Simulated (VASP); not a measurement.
# MgZn2Sb2 (P-3m1) in VASP: relaxation of volume and atoms at fixed shape with r2SCAN

Aim: the relaxation of volume and atoms at fixed shape of MgZn2Sb2 with r2SCAN.

Everything below comes from runs of VASP 6.6.1. Logs are shortened: lines on timing, memory, paths and dates and some standing lists are left out, and cuts for length are marked.

## Step 1: The cell of the first run

It takes space group P-3m1 (No. 164, trigonal). Conventional cell: a = 4.337 Å, b = 4.337 Å, c = 7.221 Å, α = 90.00°, β = 90.00°, γ = 120.00°. Mg (site symmetry -3m) has 6 Sb at 3.04 Å and 6 Zn at 3.72 Å within 4.0 Å. Within 3.8 Å of Zn (site symmetry 3m) lie 4 Sb at 2.71 to 2.75 Å and 3 Zn at 3.04 Å and 3 Mg at 3.72 Å. Sb (site symmetry 3m) has 4 Zn at 2.71 to 2.75 Å and 3 Mg at 3.04 Å within 3.6 Å.

## Step 2: Relaxation of volume and atoms at fixed shape, r2SCAN

Input file POSCAR:

```
MgZn2Sb2
1.0
    4.3368030800      0.0000000000      0.0000000000
   -2.1684015400      3.7557816400      0.0000000000
    0.0000000000      0.0000000000      7.2209965700
Mg Zn Sb
1 2 2
Direct
    0.0000000000      0.0000000000      0.0000000000
    0.3333333300      0.6666666700      0.6194560100
    0.6666666700      0.3333333300      0.3805439900
    0.3333333300      0.6666666700      0.2381086100
    0.6666666700      0.3333333300      0.7618913900
```

Input file INCAR.step1:

```
PREC = Accurate
ENCUT = 600
ISMEAR = -1
SIGMA = 0.05
LREAL = False
LASPH = True
NELM = 100
GGA = PE
ALGO = Normal
EDIFF = 1E-4
LWAVE = True
LCHARG = False
```

Input file INCAR.step2:

```
PREC = Accurate
ENCUT = 600
EDIFF = 1E-7
ISMEAR = -1
SIGMA = 0.05
LREAL = False
LASPH = True
NELM = 100
ALGO = Normal
ISIF = 8
LWAVE = False
LCHARG = False
METAGGA = R2SCAN
LMIXTAU = True
IBRION = 2
NSW = 80
EDIFFG = -0.03
ISTART = 1
```

Input file KPOINTS:

```
Automatic mesh
0
Gamma
  7 7 4
```

Potentials or basis: VASP PAW PBE potentials, release 64 (Mg, Zn, Sb).

Started as:

```console
> cat potpaw_PBE.64/Mg/POTCAR potpaw_PBE.64/Zn/POTCAR potpaw_PBE.64/Sb/POTCAR > POTCAR
> cp INCAR.step1 INCAR
> mpirun -np 1 vasp_std > vasp.out
> cp INCAR.step2 INCAR
> mpirun -np 1 vasp_std > vasp.out
```

OUTCAR:

```text
PREC = Accurate
   ENCUT = 600
   EDIFF = 1E-7
   ISMEAR = -1
   LREAL = False
   LASPH = True
   NELM = 100
   ISIF = 8
   METAGGA = R2SCAN
   IBRION = 2
   NSW = 80
   EDIFFG = -0.03
   ISTART = 1

 ion  position               nearest neighbor table
   1  0.000  0.000  0.000-   4 3.04   5 3.04   5 3.04   4 3.04   5 3.04   4 3.04
   2  0.333  0.667  0.619-   5 2.71   5 2.71   5 2.71   4 2.75   3 3.04   3 3.04   3 3.04
   3  0.667  0.333  0.381-   4 2.71   4 2.71   4 2.71   5 2.75   2 3.04   2 3.04   2 3.04
   4  0.333  0.667  0.238-   3 2.71   3 2.71   3 2.71   2 2.75   1 3.04   1 3.04   1 3.04
   5  0.667  0.333  0.762-   2 2.71   2 2.71   2 2.71   3 2.75   1 3.04   1 3.04   1 3.04

  LATTYP: Found a hexagonal cell.
 ALAT       =     4.3368030800
 C/A-ratio  =     1.6650505999

  Lattice vectors:

 A1 = (   4.3368030800,   0.0000000000,   0.0000000000)
 A2 = (  -2.1684015400,   3.7557816400,   0.0000000000)
 A3 = (   0.0000000000,   0.0000000000,   7.2209965700)

Analysis of symmetry for initial positions (statically):
=====================================================================
 Subroutine PRICEL returns:
 Original cell was already a primitive cell.

 Routine SETGRP: Setting up the symmetry group for a
 hexagonal supercell.

 Subroutine GETGRP returns: Found 12 space group operations
 (whereof 12 operations were pure point group operations)
 out of a pool of 24 trial point group operations.

The static configuration has the point symmetry D_3d.

Analysis of symmetry for dynamics (positions and initial velocities):
=====================================================================
 Subroutine PRICEL returns:
 Original cell was already a primitive cell.

 Routine SETGRP: Setting up the symmetry group for a
 hexagonal supercell.

 Subroutine GETGRP returns: Found 12 space group operations
 (whereof 12 operations were pure point group operations)
 out of a pool of 24 trial point group operations.

The dynamic configuration has the point symmetry D_3d.

 Subroutine INISYM returns: Found 12 space group operations
 (whereof 12 operations are pure point group operations),
 and found     1 'primitive' translations

----------------------------------------------------------------------------------------

                                     Primitive cell

  volume of cell :     117.6162

  direct lattice vectors                    reciprocal lattice vectors
     4.336803080  0.000000000  0.000000000     0.230584599  0.133128080  0.000000000
    -2.168401540  3.755781640  0.000000000     0.000000000  0.266256161  0.000000000
     0.000000000  0.000000000  7.220996570     0.000000000  0.000000000  0.138485040

  length of vectors
     4.336803080  4.336803081  7.220996570     0.266256161  0.266256161  0.138485040

  position of ions in fractional coordinates (direct lattice)
     0.000000000  0.000000000  0.000000000
     0.333333330  0.666666670  0.619456010
     0.666666670  0.333333330  0.380543990
     0.333333330  0.666666670  0.238108610
     0.666666670  0.333333330  0.761891390

  ion indices of the primitive-cell ions
   primitive index   ion index
                 1           1
                 2           2
                 3           3
                 4           4
                 5           5

----------------------------------------------------------------------------------------

 KPOINTS: Automatic mesh

Automatic generation of k-mesh.
 Grid dimensions read from file:
 generate k-points for:    7    7    4

 Generating k-lattice:

  Cartesian coordinates                     Fractional coordinates (reciprocal lattice)
     0.032940657  0.019018297  0.000000000     0.142857143  0.000000000  0.000000000
     0.000000000  0.038036594  0.000000000     0.000000000  0.142857143  0.000000000
     0.000000000  0.000000000  0.034621260     0.000000000  0.000000000  0.250000000

  Length of vectors
     0.038036594  0.038036594  0.034621260

  Shift w.r.t. Gamma in fractional coordinates (k-lattice)
     0.000000000  0.000000000  0.000000000

 Subroutine IBZKPT returns following result:
 ===========================================

 Found     28 irreducible k-points:

 Following reciprocal coordinates:
            Coordinates               Weight
  0.000000  0.000000  0.000000      1.000000
  0.142857  0.000000  0.000000      6.000000
  0.285714 -0.000000  0.000000      6.000000
  0.428571  0.000000  0.000000      6.000000
  0.142857  0.142857  0.000000      6.000000
  0.285714  0.142857  0.000000     12.000000
[... 16 lines left out ...]
  0.285714 -0.000000  0.500000      6.000000
  0.428571  0.000000  0.500000      6.000000
 [... further k-points ...]
   k-points           NKPTS =     28   k-points in BZ     NKDIM =     28   number of bands    NBANDS=     22
   number of dos      NEDOS =    301   number of ions     NIONS =      5
   total plane-waves  NPLWV =  77760
   dimension x,y,z NGX =    36 NGY =   36 NGZ =   60
   dimension x,y,z NGXF=    72 NGYF=   72 NGZF=  120
   ions per type =               1   2   2
   NGX,Y,Z   is equivalent  to a cutoff of  13.80, 13.80, 13.81 a.u.
   NGXF,Y,Z  is equivalent  to a cutoff of  27.60, 27.60, 27.63 a.u.
 SYSTEM =  unknown system
   PREC   = accura    normal or accurate (medium, high low for compatibility)
   ISTART =      1    job   : 0-new  1-cont  2-samecut
   ICHARG =      0    charge: 1-file 2-atom 10-const
   ISPIN  =      1    spin polarized calculation?
   LNONCOLLINEAR =      F non collinear calculations
   LSORBIT =      F    spin-orbit coupling
   LASPH  =      T    aspherical Exc in radial PAW
   ENCUT  =  600.0 eV  44.10 Ry    6.64 a.u.   8.66  8.66 14.42*2*pi/ulx,y,z
   NELM   =    100;   NELMIN=  2; NELMDL=  0     # of ELM steps
   EDIFF  = 0.1E-06   stopping-criterion for ELM
   LREAL  =      F    real-space projection
   EDIFFG = -.3E-01   stopping-criterion for IOM
   NSW    =     80    number of steps for IOM
   IBRION =      2    ionic relax: 0-MD 1-quasi-New 2-CG
   NFREE  =      1    steps in history (QN), initial steepest desc. (CG)
   ISIF   =      8    stress and relaxation
   ISYM   =      2    0-nonsym 1-usesym 2-fastsym
   POTIM  = 0.5000    time-step for ionic-motion
   TEBEG  =    0.0;   TEEND  =   0.0 temperature during run
   PSTRESS=    0.0 pullay stress
   NELECT =      36.0000    total number of electrons
   NUPDOWN=      -1.0000    fix difference up-down
   EMIN   =  10.00;   EMAX   =-10.00  energy-range for DOS
   EFERMI =   0.00;   METHOD = LEGACY
   ISMEAR =    -1;   SIGMA  =   0.05  broadening in eV -4-tet -1-fermi 0-gaus
   EFERMI_NEDOS =   21; number of points for ismear=-14 and -15
   IALGO  =     38    algorithm
   IMIX   =      4    mixing-type and parameters
     AMIX     =   0.40;   BMIX     =  1.00
     AMIX_MAG =   1.60;   BMIX_MAG =  1.00
  volume/ion in A,a.u.               =      23.52       158.74
  Fermi-wavevector in a.u.,A,eV,Ry     =   1.103282  2.084901 16.561441  1.217232
  Thomas-Fermi vector in A             =   2.239738
   LORBIT       =      0    0 simple, 1 ext, 2 COOP (PROOUT), +10 PAW based schemes
   METAGGA = R2SCAN    functional components
   LHFCALC =     F    Hartree Fock is set to
   AEXX    =    0.0000 exact exchange contribution
   IVDW    =     0    specifies the selected vdW correction
   LEPSILON=     F    determine dielectric tensor
   LRPA    =     F    only Hartree local field effects (RPA)
 conjugate gradient relaxation of ions
 non-spin polarized calculation
  energy-cutoff  :      600.00
  volume of cell :      117.62
 maximum number of plane-waves:      3945
 NGX is ok and might be reduce to    36
   NGX = 17   NGY = 17   NGZ = 29

--------------------------------------- Ionic step        1  -------------------------------------------

 number of electron      36.0000021 magnetization

 Free energy of the ion-electron system (eV)
  ---------------------------------------------------
  ext. energy  EPLUGINS =         0.00000000
  ---------------------------------------------------
  free energy    TOTEN  =       -74.25919812 eV

  energy without entropy =      -74.25078873  energy(sigma->0) =      -74.25499342

------------------------ aborting loop because EDIFF is reached ----------------------------------------

  FORCE on cell =-STRESS in cart. coord.  units (eV):
  Direction    XX          YY          ZZ          XY          YZ          ZX
  --------------------------------------------------------------------------------------
  -------------------------------------------------------------------------------------
  Total       -0.0723214     -0.0723214      0.0249103      0.0000000      0.0000000     -0.0000000
  in kB       -0.9851677     -0.9851677      0.3393300      0.0000000      0.0000000     -0.0000000
  external PRESSURE =      -0.5436684 kB  Pullay stress =       0.0000000 kB
[... 63 lines left out ...]
  energy  without entropy=      -74.2511624341  energy(sigma->0) =      -74.25533990

--------------------------------------- Ionic step        3  -------------------------------------------

 number of electron      36.0000020 magnetization

 Free energy of the ion-electron system (eV)
  ---------------------------------------------------
  ext. energy  EPLUGINS =         0.00000000
  ---------------------------------------------------
  free energy    TOTEN  =       -74.25968593 eV

  energy without entropy =      -74.25141481  energy(sigma->0) =      -74.25555037

 E-fermi :   4.8093     XC(G=0): -10.2010

 val. band max:        4.7965719950   @ k =   0.1429   0.0000   0.0000
 cond. band min:       4.8162491476   @ k =   0.0000   0.0000   0.2500
 fundamental gap:      0.0196771526
 Fermi energy:         4.8092509982

 k-point     1 :       0.0000    0.0000    0.0000
  band No.  band energies     occupation
      1      -6.9653      2.00000
      2      -5.5746      2.00000
      3      -3.2336      2.00000
      4      -3.2336      2.00000
      5      -3.2016      2.00000
      6      -3.2016      2.00000
[... 574 lines left out ...]
      6      -3.1128      2.00000
[... 14 lines left out ...]
     21       6.7361      0.00000
     22       7.4568      0.00000

 [... further k-points ...]

------------------------ aborting loop because EDIFF is reached ----------------------------------------

  FORCE on cell =-STRESS in cart. coord.  units (eV):
  Direction    XX          YY          ZZ          XY          YZ          ZX
  --------------------------------------------------------------------------------------
  -------------------------------------------------------------------------------------
  Total        0.0431637      0.0431637      0.0195345     -0.0000000      0.0000000      0.0000000
  in kB        0.5897295      0.5897295      0.2668922     -0.0000000      0.0000000      0.0000000
  external PRESSURE =       0.4821171 kB  Pullay stress =       0.0000000 kB
[... 20 lines left out ...]
  FREE ENERGIE OF THE ION-ELECTRON SYSTEM (eV)
  ---------------------------------------------------
  free  energy   TOTEN  =       -74.2596859345 eV

  energy  without entropy=      -74.2514148086  energy(sigma->0) =      -74.25555037

 reached required accuracy - stopping structural energy minimisation
```

Run time: 9.8 min. Hardware: 1 thread of Intel Xeon Platinum 8488C (Sapphire Rapids), shared host; peak memory 0.37 GiB.

Results:

```
Free energy                           : -74.2597 eV
Relaxed volume                        : 23.45 Å³/atom
Relaxed cell                          : a = 4.333 Å, b = 4.333 Å, c = 7.214 Å, α = 90.00°, β = 90.00°, γ = 120.00°
Space group after relaxing (to 0.1 Å) : P-3m1 (No. 164)
Energy gained by relaxing             : 0.1 meV/atom
Ionic steps                           : 3
Pressure after relaxing               : 0.0 GPa
Largest force after relaxing          : 0.005 eV/Å
Band gap on the k mesh                : zero (bands 18 and 19 overlap by 0.23 eV)
```

Forces on the atoms (eV/Å):
```
Mg   0.000  0.000  0.000
Zn   0.000  0.000 -0.002
Zn   0.000  0.000  0.002
Sb   0.000  0.000 -0.005
Sb   0.000  0.000  0.005
```

Step by step:
```csv
step,energy change (eV),largest force (eV/Å),pressure (GPa),volume (Å³)
1,0.0000,0.0590,-0.05,117.62
2,-0.0003,0.0384,-0.02,117.48
3,-0.0005,0.0054,0.05,117.27
```

Final structure:
```
Mg Zn Sb
1.0
     4.33251    0.00000    0.00000
    -2.16625    3.75206    0.00000
     0.00000    0.00000    7.21385
Mg Zn Sb
1 2 2
Direct
  0.00000 0.00000 0.00000
  0.33333 0.66667 0.61973
  0.66667 0.33333 0.38027
  0.33333 0.66667 0.23709
  0.66667 0.33333 0.76291
```

Levels at points of the mesh, in eV from the Fermi level:
| k point | band 15 | band 16 | band 17 | band 18 | band 19 | band 20 | band 21 | band 22 |
| --- | --- | --- | --- | --- | --- | --- | --- | --- |
| (0.00, 0.00, 0.00) | -0.98 | -0.13 | 0.15 | 0.15 | 0.78 | 1.77 | 3.40 | 3.53 |
| (0.00, 0.00, 0.50) | -0.67 | -0.67 | -0.20 | -0.20 | 0.95 | 2.21 | 2.99 | 3.00 |

Caveat: semilocal functionals underestimate gaps, and a narrow one can read as zero; the PAW data sets were made with another functional, which shifts forces and pressure a little; spin-orbit coupling is left out, which moves the levels of the heavy elements.
